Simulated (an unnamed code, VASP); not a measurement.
# TiNi in two plane-wave programs, part 2 of 2

Wanted: the spread between two codes on one cell, functional and k mesh. The cell is taken from a series of VASP runs on this material, whose earlier steps may have relaxed, scaled or displaced it; both programs get it as it stands.

VASP 6.6.1 and the unnamed code.

So far: The starting structure; VASP: relaxation of cell and atoms, PBEsol.

## (3) the unnamed code: relaxation of cell and atoms, PBEsol

Level of this step: the unnamed code beside VASP: Kohn-Sham DFT, plane waves, PBEsol (unnamed code).

The unnamed code runs on its default PAW (the set named soft_2) files.

The same cell, functional, mesh and smearing now go to the unnamed code, which takes its cutoff from its data sets.

The input, input.yaml:

```yaml
crystal:
  lattice:
    - [2.8990934613, 0.0, -0.080100642]
    - [0.0, 3.974763269, 0.0]
    - [-0.7749389975, 0.0, 4.6209231842]
  atoms:
    - { symbol: Ni, position: [0.0581895434, 0.75, 0.1713989747], spin: 1.0 }
    - { symbol: Ni, position: [0.9418104566, 0.25, 0.8286010253], spin: 1.0 }
    - { symbol: Ti, position: [0.605457156, 0.25, 0.2835743646], spin: 1.0 }
    - { symbol: Ti, position: [0.394542844, 0.75, 0.7164256354], spin: 1.0 }
hamiltonian:
  xc: pbesol
  pseudopotentials: { kind: paw }
magnetization:
  spin_polarized: true
kpoints:
  mp_grid: { grid: [12, 10, 8] }
scf:
  occupations: { method: methfessel_paxton, width: 0.15 }
relax:
  f_tol: 0.01
  max_steps: 60
  cell: { stress_tol: 0.05 }
output:
  forces: true
  stress: true
```

Launch:

```sh
dft run input.yaml --threads 4 --pin off --max-ram 9216MiB --backend cpu --events-out ev --progress --plain --runs-dir out
```

Numbers of over 12 decimals in the logs are rounded to 6 here.

Log:

```text
Engine: dft, aarch64-unknown-linux-gnu
Pseudopotentials: kind: paw
Pseudopotential: Ni, paw, valence charge 18, recommended cutoff 420 eV (normal), Ni.paw
Pseudopotential: Ti, paw, valence charge 12, recommended cutoff 420 eV (normal), Ti.paw
Functional definition: PBEsol
  exchange = pbesol_x
  correlation = pbesol_c
Crystal: 4 atoms, lattice volume = 53.001 Å³
Basis set: ecut = 420 eV, 1027 PW (Γ), exchange–correlation on 40×54×64 points (8 copies of the dense FFT grid, shifted against one another)
Bands: 39, of which v1, the nominal top of the filled ones, is band 30 counted from 1 (29 counted from 0)
Symmetry: 4 space group operations
Space group: P21/m (ITA 11), of the structure as read, at distance tolerance 3.8e-5 Å
Magnetic group: BNS 11.50 (UNI 57), of the structure as read, at distance tolerance 3.8e-5 Å
k-points: 300 of 960
Non-local potential: Ni, projectors of the file, l = 0: 3, l = 1: 2, l = 2: 3, l = 3: 1
Non-local potential: Ti, projectors of the file, l = 0: 3, l = 1: 2, l = 2: 3, l = 3: 1
PAW form: soft (Blöchl's): semilocal exchange-correlation on the pseudo side does not see the compensation charge
PAW frozen core: Ni, regenerated for the run's functional, and the local potential with it (the file was generated under x = pbe(κ = 0.804, μ = 0.219515), c = pbe(β = 0.066725))
PAW frozen core: Ti, regenerated for the run's functional, and the local potential with it (the file was generated under x = pbe(κ = 0.804, μ = 0.219515), c = pbe(β = 0.066725))
PAW one-centre angular grid: Ni, 590 points (default); XC on 64 Gauss nodes
PAW one-centre angular grid: Ti, 590 points (default); XC on 64 Gauss nodes
Initial density: superposition of atomic densities (chi_scale 0.1, normalization cell)
Starting moments: Σ|m| = 4 μB on 4 of 4 sites
Initial wavefunctions: pseudopotential atomic-orbital guess
Functional: x = pbesol(κ = 0.804, μ = 0.123457), c = pbesol(β = 0.046)
SCF iter   1: F=—  HF=-16557.685656 eV  |F-HF|=—  |Δ(HF+E_count)|=         —  Δρ=9.12e-2 (↑9.12e-2 ↓3.36e-2)  dr2=3.38e0  dr2_m=1.31e0  M=1.669 μB ∫|m|=1.676 μB  β_m=0.30  ethr=3.10e-3  ⟨swp⟩=3.8  Hψ=70773  notcnv=0
Mixer restart at iter 1: flushing history
preconditioner: auto → Kerker (q_TF=auto, 2.785 Å⁻¹)  [metal: Δε(μ)=0.002 eV  Ē_g=5.234 eV  σ=0.150 eV  W_gap=0.01  n_scr=18 (ndim 8)  ℏωp=27.0 eV  f_vac=0.000  D(μ)=3.93/eV (n_scr^D=44)]
spin=Collinear: Kerker preconditioning applied to the charge; magnetization (m = ρ↑ − ρ↓) channel mixes plain (no charge-response kernel on spin).
SCF iter   2: F=—  HF=-16556.932396 eV  |F-HF|=—  |Δ(HF+E_count)|=   7.53e-1  Δρ=5.36e-2 (↑5.36e-2 ↓5.06e-2)  dr2=2.11e0  dr2_m=9.77e-1  M=1.384 μB ∫|m|=1.389 μB  β_m=0.49  ethr=3.10e-3  ⟨swp⟩=2.0  Hψ=39091  notcnv=0  defer=872
SCF iter   3: F=—  HF=-16558.181838 eV  |F-HF|=—  |Δ(HF+E_count)|=    1.25e0  Δρ=4.10e-2 (↑3.54e-2 ↓4.10e-2)  dr2=8.34e-1  dr2_m=6.05e-1  M=0.985 μB ∫|m|=0.994 μB  β_m=0.54  ethr=3.10e-3  ⟨swp⟩=2.8  Hψ=37850  notcnv=0  defer=872
SCF iter   4: F=—  HF=-16559.290612 eV  |F-HF|=—  |Δ(HF+E_count)|=    1.11e0  Δρ=2.86e-2 (↑1.28e-2 ↓2.86e-2)  dr2=3.87e-1  dr2_m=1.73e-1  M=0.417 μB ∫|m|=0.427 μB  β_m=0.79  ethr=1.39e-3  ⟨swp⟩=2.1  Hψ=32751  notcnv=0  defer=800
SCF iter   5: F=—  HF=-16559.369967 eV  |F-HF|=—  |Δ(HF+E_count)|=   7.94e-2  Δρ=1.27e-2 (↑1.27e-2 ↓1.24e-2)  dr2=2.47e-1  dr2_m=3.24e-4  M=-0.031 μB ∫|m|=0.031 μB  β_m=0.89  ethr=6.45e-4  ⟨swp⟩=2.2  Hψ=36585  notcnv=0  defer=800
SCF iter   6: F=—  HF=-16559.437474 eV  |F-HF|=—  |Δ(HF+E_count)|=         —  Δρ=1.11e-2 (↑1.11e-2 ↓1.05e-2)  dr2=1.73e-1  dr2_m=7.43e-5  M=0.001 μB ∫|m|=0.007 μB  β_m=0.89  ethr=4.12e-4  ⟨swp⟩=2.0  Hψ=30685  notcnv=0  defer=769
Mixer restart at iter 6: flushing history
SCF iter   7: F=—  HF=-16559.553211 eV  |F-HF|=—  |Δ(HF+E_count)|=   1.16e-1  Δρ=2.28e-2 (↑2.24e-2 ↓2.28e-2)  dr2=6.26e-1  dr2_m=1.45e-5  M=-0.000 μB ∫|m|=0.003 μB  β_m=0.59  ethr=2.88e-4  ⟨swp⟩=2.0  Hψ=46049  notcnv=0  defer=770  recentre
SCF iter   8: F=—  HF=-16559.422630 eV  |F-HF|=—  |Δ(HF+E_count)|=   1.31e-1  Δρ=4.07e-3 (↑4.07e-3 ↓3.70e-3)  dr2=2.43e-2  dr2_m=2.25e-5  M=0.000 μB ∫|m|=0.004 μB  β_m=0.54  ethr=2.88e-4  ⟨swp⟩=2.1  Hψ=50603  notcnv=0  defer=768
SCF iter   9: F=—  HF=-16559.420130 eV  |F-HF|=—  |Δ(HF+E_count)|=   2.50e-3  Δρ=2.21e-4 (↑2.21e-4 ↓1.80e-4)  dr2=8.42e-5  dr2_m=3.04e-6  M=-0.000 μB ∫|m|=0.001 μB  β_m=0.77  ethr=4.05e-5  ⟨swp⟩=2.0  Hψ=30408  notcnv=0  defer=768
SCF iter  10: F=—  HF=-16559.420287 eV  |F-HF|=—  |Δ(HF+E_count)|=   1.57e-4  Δρ=3.77e-4 (↑3.22e-4 ↓3.77e-4)  dr2=1.86e-4  dr2_m=4.00e-7  M=-0.000 μB ∫|m|=0.000 μB  β_m=0.77  ethr=1.40e-7  ⟨swp⟩=2.0  Hψ=36520  notcnv=0  defer=768
SCF iter  11: F=—  HF=-16559.404979 eV  |F-HF|=—  |Δ(HF+E_count)|=         —  Δρ=2.65e-4 (↑2.59e-4 ↓2.65e-4)  dr2=1.51e-4  dr2_m=8.45e-8  M=0.000 μB ∫|m|=0.000 μB  β_m=0.77  ethr=1.40e-7  ⟨swp⟩=2.0  Hψ=31889  notcnv=0  defer=768
Mixer restart at iter 11: flushing history
iteration 11: the input's own smearing fills from here on; a Gaussian of 0.15 eV has filled iterations ahead of it
[...]
WARN: the starting moments were not kept: the SCF closed with an absolute magnetisation of 1.2e-5 μB, where they sum to 4 μB in size (4 sites). That is at most 0.1 of that sum. Measured as dr2_m measures the in/out step, that magnetisation stands 5.9e-11 eV from none, at or under the dr2_threshold of 1.0e-7 eV: it is no larger than a step whose dr2_m would equal this threshold. The system may hold no moment; this SCF [...]
SCF 1 converged in 17 iterations: F = -16559.404952 eV  dr2 = 4.30e-8
  greatest PAW one-centre occupation: 1.000 electrons in one spin orbital (limit 2), on the Ni atom at site 1 (counted from 0), in its partial waves of l = 1
relax step   1: F+E_penalty+E_count = -16559.40495235 eV  Δ(F+E_penalty+E_count) = +0.000e0 eV  max|allowed force component| = 4.206e-3 eV/Å  Δτ_max = 0.0000 Å  P = +0.289 GPa  Ω = 53.001 Å³  (17 SCF iters, dr2 threshold 1.00e-7 eV, accepted)
[...]
relax step   2: F+E_penalty+E_count = -16559.40510079 eV  Δ(F+E_penalty+E_count) = -1.484e-4 eV  max|allowed force component| = 9.349e-3 eV/Å  Δτ_max = 0.0023 Å  P = +0.005 GPa  Ω = 53.099 Å³  energy of the carried Pulay correction = -2.065e-5 eV  (8 SCF iters, dr2 threshold 4.00e-7 eV, accepted)
[...]
relax step   3: F+E_penalty+E_count = -16559.40520872 eV  Δ(F+E_penalty+E_count) = -1.079e-4 eV  max|allowed force component| = 5.520e-3 eV/Å  Δτ_max = 0.0035 Å  P = -0.107 GPa  Ω = 53.138 Å³  energy of the carried Pulay correction = -2.839e-5 eV  (8 SCF iters, dr2 threshold 4.23e-8 eV, accepted)
[...]
relax step   4: F+E_penalty+E_count = -16559.40537361 eV  Δ(F+E_penalty+E_count) = -1.649e-4 eV  max|allowed force component| = 8.109e-3 eV/Å  Δτ_max = 0.0080 Å  P = -0.131 GPa  Ω = 53.166 Å³  energy of the carried Pulay correction = -3.146e-5 eV  (8 SCF iters, dr2 threshold 8.94e-8 eV, accepted)
[...]
relax step   5: F+E_penalty+E_count = -16559.40399428 eV  Δ(F+E_penalty+E_count) = +1.379e-3 eV  max|allowed force component| = 5.463e-2 eV/Å  Δτ_max = 0.0122 Å  P = +1.028 GPa  Ω = 52.812 Å³  energy of the carried Pulay correction = +5.222e-5 eV  (11 SCF iters, dr2 threshold 7.17e-8 eV, rejected (line search))
[...]
relax step   6: F+E_penalty+E_count = -16559.40544986 eV  Δ(F+E_penalty+E_count) = -7.625e-5 eV  max|allowed force component| = 1.926e-3 eV/Å  Δτ_max = 0.0035 Å  P = +0.000 GPa  Ω = 53.130 Å³  energy of the carried Pulay correction = -2.179e-5 eV  (12 SCF iters, accepted)
[...]
relax step   7: F+E_penalty+E_count = -16559.40548080 eV  Δ(F+E_penalty+E_count) = -3.094e-5 eV  max|allowed force component| = 1.917e-3 eV/Å  Δτ_max = 0.0000 Å  P = +0.002 GPa  Ω = 53.130 Å³  stress off target by 9.91e-3 GPa  SCF on the basis re-selected at this cell (its energy is not comparable with the rows above)  (7 SCF iters)
basis re-selected at this cell: Δ(F+E_penalty+E_count) = -3.094e-5 eV, ΔP = +0.002 GPa vs the last step (what re-selecting the basis moved, of the pressure what is left beyond the Pulay correction that the steps carried, after the strain that the cell walked since its last selection, with what the two solves' SCF thresholds leave and, on support functions, any second-order correction that the steps lacked; it is no m [...]
SCF converged after 7 iterations
Stability not checked: this state was not tested for a lower state beside it, because cold or Methfessel-Paxton smearing, or corrected tetrahedra, fill the levels in a way that the test cannot read (fill_not_monotonic; see scf.lower_state_search)
Magnetization: -0.0000 μB (30.0000 up, 30.0000 down)
Absolute magnetization: 0.0000 μB (∫|ρ↑−ρ↓|, with the PAW one-centre terms)
Spin contamination: 0.0000 ħ² per cell (⟨S²⟩ above its minimum at these occupations)
Per-site moments (μB) at R_I (Å): [(1.828728492367882e-8, 1.029569), (1.8287284896956068e-8, 1.029569), (-1.3310361940832774e-8, 1.029569), (-1.3310361941177892e-8, 1.029569)]
Free energy (F): -16559.405481 eV
Harris-Foulkes:  -16559.405481 eV  (|F-HF|=3.64e-12)
Internal energy: -16559.408893 eV  (E = F + TS)
E sigma→0 (E₀):  -16559.406334 eV
Entropy (-TS):   0.003412 eV (0.853 meV/atom)
Fermi energy:    16.310990 eV
--- Per-component energies (eV) ---
  E_band       = -897.662119
  E_kinetic    = 1114.863595
  E_local      = -9403.246149  (includes V_loc(G=0)·N_el)
  E_nonlocal   = 1282.312093
  E_hartree    = 3976.319955
  E_xc         = -365.663484
  E_vxc        = -466.057215  (∫ρ·V_xc dr)
  E_paw        = -5229.144702  (= ΣΔE_a)
  E_vpaw       = -1378.175437  (= ΣTr[D̂ρ^β])
  E_aug_tail   = 0.001168  (compensation charges beyond the density's cutoff)
  E_ewald      = -7935.524715
  E_core_change = 0.673346  (= ΣΔE_core)
  E_smearing   = 0.003412  (= −TS)
  E_closure    = 0.000000  (closes the sum)
  Σ components = -16559.405481   (vs F -16559.405481, Δ=0.00e0)
--- Forces (eV/Å), atoms counted from 1 ---
  atom   1  Ni     0.00146263     0.00000000     0.00191716
  atom   2  Ni    -0.00146263     0.00000000    -0.00191716
  atom   3  Ti     0.00080377     0.00000000     0.00091761
  atom   4  Ti    -0.00080377     0.00000000    -0.00091761
  max |Σ_I F_I| component: 1.08e-19 eV/Å
--- Stress (GPa, compression-positive) ---
       -0.005848       0.000000      -0.005506
        0.000000       0.004026       0.000000
       -0.005506       0.000000       0.007982
  P = ⅓ Tr σ = 0.0021 GPa (0.021 kbar)
--- Relaxed structure (6 steps of the walk, 5 accepted, 1 SCFs on fresh bases) ---
  F+E_penalty+E_count = -16559.40548080 eV   max|allowed force component| = 1.917e-3 eV/Å   (the final SCF, on the basis selected at the relaxed cell)
  cell:  # Å, volume = 53.1298 Å³
    - [2.900983, 5.7826299603401886e-18, -0.106143]
    - [7.845751554027384e-18, 3.969686, -2.9839727790696425e-18]
    - [-0.816332, -4.998709733154845e-18, 4.643435]
  atoms:
    - { symbol: Ni, position: [0.062512, 0.75, 0.170966] }
    - { symbol: Ni, position: [0.937488, 0.25, 0.829034] }
    - { symbol: Ti, position: [0.611410, 0.25, 0.283927] }
    - { symbol: Ti, position: [0.388590, 0.75, 0.716073] }
```

Wall time 2.6 min (4 threads of Arm Neoverse V1, shared host); peak memory 1.1 GiB; 10 min of CPU time.

## (4) Side by side

Known differences besides the potentials themselves: both relaxations stop at a tolerance, which leaves soft axes loose, and VASP keeps its plane-wave basis; the data sets hold 60 valence electrons in the unnamed code (default PAW (the set named soft_2) files) and 44 in VASP; the cutoff is 420 eV in the unnamed code and 450 eV in VASP; the unnamed code makes its cores anew for this functional, VASP keeps those of its PBE data sets; the unnamed code adds a Pulay correction to the stress that steers its cell, VASP none. Total energies have different zeros and are not compared.

The two programs side by side:

```
                                         quantity  unnamed  VASP  difference
                                      volume (Å³)   53.13  52.95     +0.33 %
edge a after relaxation, in the typed setting (Å)   2.903  2.900     +0.12 %
edge b after relaxation, in the typed setting (Å)   3.970  3.973     -0.09 %
edge c after relaxation, in the typed setting (Å)   4.715  4.684     +0.65 %
```

The walks stopped with 0.00 GPa left in the unnamed code and 0.05 GPa in VASP; each walk ends within a tolerance, so the volume difference is uncertain by about these residues over the bulk modulus, most in soft cells.

## (5) Results

```json
{"difference in edge c after relaxation, in the typed setting (relaxation of cell and atoms, PBEsol)": "0.65 %"}
```

What this shows: The difference in edge c after relaxation, in the typed setting is 0.65 % (relaxation of cell and atoms, PBEsol), within the 1.2 % picked in this series as the mark of a large difference, as far as the stopping tolerances let one tell. How closely two codes agree says nothing of how well the functional describes the real material.

[Lines on the potential files, build, host, timing and source positions are cut from VASP's logs without a mark.]

[Logs are printed without paths, hosts, clocks, repeated set-up lines and the standing remarks that a program may print on its own settings, such as how far it seeks lower states.]

[Hosts, paths, dates, database ids (printed as entryN), source tags and the programs' standing remarks are cut or masked in the printed files.]
